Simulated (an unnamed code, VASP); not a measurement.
# ZnSe (Stilleite): VASP beside the unnamed code, part 2 of 2

Aim: how closely do two programs agree when they are given the same cell, functional and k mesh? The structure shown is the end of the unnamed-code relaxation below.

VASP 6.6.1 and the unnamed code.

So far. Step 6 (VASP: single point, PBE, pair 2): The run ends at a pressure of 2.47 GPa.

### Step 7. Side by side

What differs besides the data sets and the points named for the pairs above, as far as they apply: the data sets hold 28 valence electrons in the unnamed code (on its PAW soft_1 files) and 18 in VASP. Total energies have different zeros and are not compared.

Both answers:

```
              quantity  unnamed  VASP  difference
        pressure (GPa)    2.23   2.47       -0.24
gap on the k mesh (eV)   1.148  1.154      -0.006
```

A gap on the mesh is an upper bound, since the band edges may lie between its points.

### Step 8. The unnamed code: relaxation, PBE

This run makes the geometry at which the two programs are then compared. The cell compared in this pair holds 46.25 Å³, against 45.33 Å³ for the pair before.

The structure compared here is the end of the unnamed-code relaxation.

The input, input.yaml:

```yaml
crystal:
  lattice:
    - [0.0, 2.8089882278, 2.8987372598]
    - [2.8089882278, 0.0, 2.8987372598]
    - [2.8089882278, 2.8089882278, 0.0]
  atoms:
    - { symbol: Zn, position: [0.0, 0.0, 0.0] }
    - { symbol: Se, position: [0.75, 0.75, 0.75] }
  conventional_axes: [[-1, 1, 1], [1, -1, 1], [1, 1, -1]]
kpoints:
  mp_grid: { grid: [12, 12, 12] }
hamiltonian:
  xc: pbe
  pseudopotentials: { kind: paw, paw: { folder: soft_1 } }
scf:
  occupations: { method: gaussian, width: 0.02 }
output:
  forces: true
  stress: true
  eigenvalues: true
relax:
  adjacent_minimum: "off"
  f_tol: 0.001
  max_steps: 60
  cell: { stress_tol: 0.01, fix: [a, b, gamma] }
```

The run is started by

```console
> dft run input.yaml --threads 4 --pin off --max-ram 10240MiB --backend cpu --events-out ev --progress --plain --runs-dir out
```

Numbers of over 12 decimals in the logs are rounded to 6 here.

Output:

```text
[...]
Crystal: 2 atoms, lattice volume = 45.744 Å³
Basis set: ecut = 420 eV, 909 PW (Γ), exchange–correlation on 54×54×54 points (8 copies of the dense FFT grid, shifted against one another)
Bands: 18, of which v1, the nominal top of the filled ones, is band 14 counted from 1 (13 counted from 0)
Symmetry: 8 space group operations
[...]
k-points: 163 of 1728 (time reversal used)
[...]
k-point 162: bands = [... 10 lower, 0.3385, 1.4880, 4.3513, 4.3513, 9.4856, 10.0522, 16.6543, 17.4813]
--- Relaxed structure (3 steps of the walk, 3 accepted, 1 SCFs on fresh bases) ---
[...]
cell:  # Å, volume = 46.2483 Å³
    - [-8.860546265394228e-19, 2.8089882278, 2.930661]
    - [2.8089882278, 0, 2.930661]
    - [2.8089882278, 2.8089882278, -8.586211139772941e-19]
  atoms:
    - { symbol: Zn, position: [0, 0, 0] }
    - { symbol: Se, position: [0.75, 0.75, 0.75] }
[key lines of the parts left out:]
SCF converged after 8 iterations
Free energy (F): -8789.539564 eV
Fermi energy:    6.959859 eV
P = ⅓ Tr σ = 1.0501 GPa (10.501 kbar)
```

Wall time 31 s (4 threads of AMD EPYC (Zen 3), shared host); peak memory 0.53 GiB.

### Step 9. VASP: single point, PBE, pair 3

The same cell, functional, mesh and smearing now go to VASP, with its own data sets.

The input, INCAR:

```
SYSTEM = ZnSe
PREC = Accurate
ENCUT = 500
EDIFF = 1E-06
NELM = 120
ISMEAR = 0
SIGMA = 0.02
LREAL = .FALSE.
ALGO = Normal
GGA = PE
NBANDS = 15
LORBIT = 11
LWAVE = .FALSE.
LCHARG = .FALSE.
ISIF = 2
LASPH = .TRUE.
GGA_COMPAT = .FALSE.
EFERMI = MIDGAP
KPAR = 2
```

The input, POSCAR:

```
ZnSe
1.0
    0.0000000000      2.8089882278      2.9306607421
    2.8089882278      0.0000000000      2.9306607421
    2.8089882278      2.8089882278      0.0000000000
Zn Se
1 1
Direct
    0.0000000000      0.0000000000      0.0000000000
    0.7500000000      0.7500000000      0.7500000000
```

The input, KPOINTS:

```
Automatic mesh
0
Gamma
12 12 12
0 0 0
```

Potentials, in the order of the species: Zn and Se (PBE family, release 64).

The run is started by

```console
> mpirun -np 2 vasp_std
```

Output:

```text
[... set-up lines as in an earlier step ...]
 entering main loop
       N       E                     dE             d eps       ncg     rms          rms(c)
DAV:   1     0.860076385433E+02    0.86008E+02   -0.86417E+03  4890   0.133E+03
DAV:   2    -0.882986929763E+00   -0.86891E+02   -0.81886E+02  5366   0.256E+02
DAV:   3    -0.626838415002E+01   -0.53854E+01   -0.53635E+01  5975   0.635E+01
DAV:   4    -0.631239154021E+01   -0.44007E-01   -0.44000E-01  5849   0.612E+00
[...]
DAV:  11    -0.602291492901E+01   -0.23637E-05   -0.30205E-05  5555   0.425E-02    0.522E-03
DAV:  12    -0.602291610358E+01   -0.11746E-05   -0.35746E-06  6255   0.118E-02    0.337E-03
DAV:  13    -0.602291617215E+01   -0.68561E-07   -0.55476E-07  4391   0.613E-03
   1 F= -.60229162E+01 E0= -.60229162E+01  d E =0.000000E+00
```

OUTCAR, selected parts (step 9):

```text
  Total        0.5178774      0.5178774      0.0676964      0.0000000      0.0000000     -0.0000000
  in kB       17.9408164     17.9408164      2.3452047      0.0000000      0.0000000     -0.0000000
  external PRESSURE =      12.7422792 kB  Pullay stress =       0.0000000 kB

 POSITION                                       TOTAL-FORCE (eV/Angst)
 -----------------------------------------------------------------------------------
      0.00000      0.00000      0.00000        -0.000000     -0.000000     -0.000000
      4.21348      4.21348      4.39599         0.000000      0.000000      0.000000
 -----------------------------------------------------------------------------------
    total drift:                               -0.000000     -0.000000      0.000000

  FREE ENERGIE OF THE ION-ELECTRON SYSTEM (eV)
  ---------------------------------------------------
  free  energy   TOTEN  =        -6.0229161721 eV

  energy  without entropy=       -6.0229161721  energy(sigma->0) =       -6.02291617

[... 1 part as in an earlier step ...]

[... 2 further parts left out ...]
[key lines of the parts left out:]
E-fermi :   2.1116
```

The run ends at a pressure of 1.27 GPa.

### Step 10. Differences

What differs besides the data sets and the points named for the pairs above, as far as they apply: the data sets hold 28 valence electrons in the unnamed code (on its PAW soft_1 files) and 18 in VASP. Total energies have different zeros and are not compared.

Both answers:

```
              quantity  unnamed  VASP  difference
        pressure (GPa)    1.05   1.27       -0.22
gap on the k mesh (eV)   1.158  1.163      -0.005
```

A gap on the mesh is an upper bound, since the band edges may lie between its points.

### Step 11. Summary of results

| Item | Value |
| --- | --- |
| difference in gap on the k mesh (single point, PBE, pair 1) | -0.0055 eV |
| difference in gap on the k mesh (single point, PBE, pair 2) | -0.0059 eV |
| difference in gap on the k mesh (single point, PBE, pair 3) | -0.0051 eV |

The difference in gap on the k mesh is -0.0059 eV (single point, PBE, pair 2), within the 0.08 eV picked in this series as the mark of a large difference. The data sets hold unlike numbers of valence electrons (28 in the unnamed code and 18 in VASP), so part of the differences may come from the potentials. 5 further pairs of this series are not shown here. How closely two codes agree says nothing of how well the functional describes the real material.

[Lines on the potential files, build, host, timing and source positions are cut from VASP's logs without a mark.]

[Logs are printed without paths, hosts, clocks, repeated set-up lines and the standing remarks that a program may print on its own settings, such as how far it seeks lower states.]

[Hosts, paths, dates, database ids (printed as entryN), source tags and the programs' standing remarks are cut or masked in the printed files.]

[VASP runs that did not converge can be left out without a line of their own.]
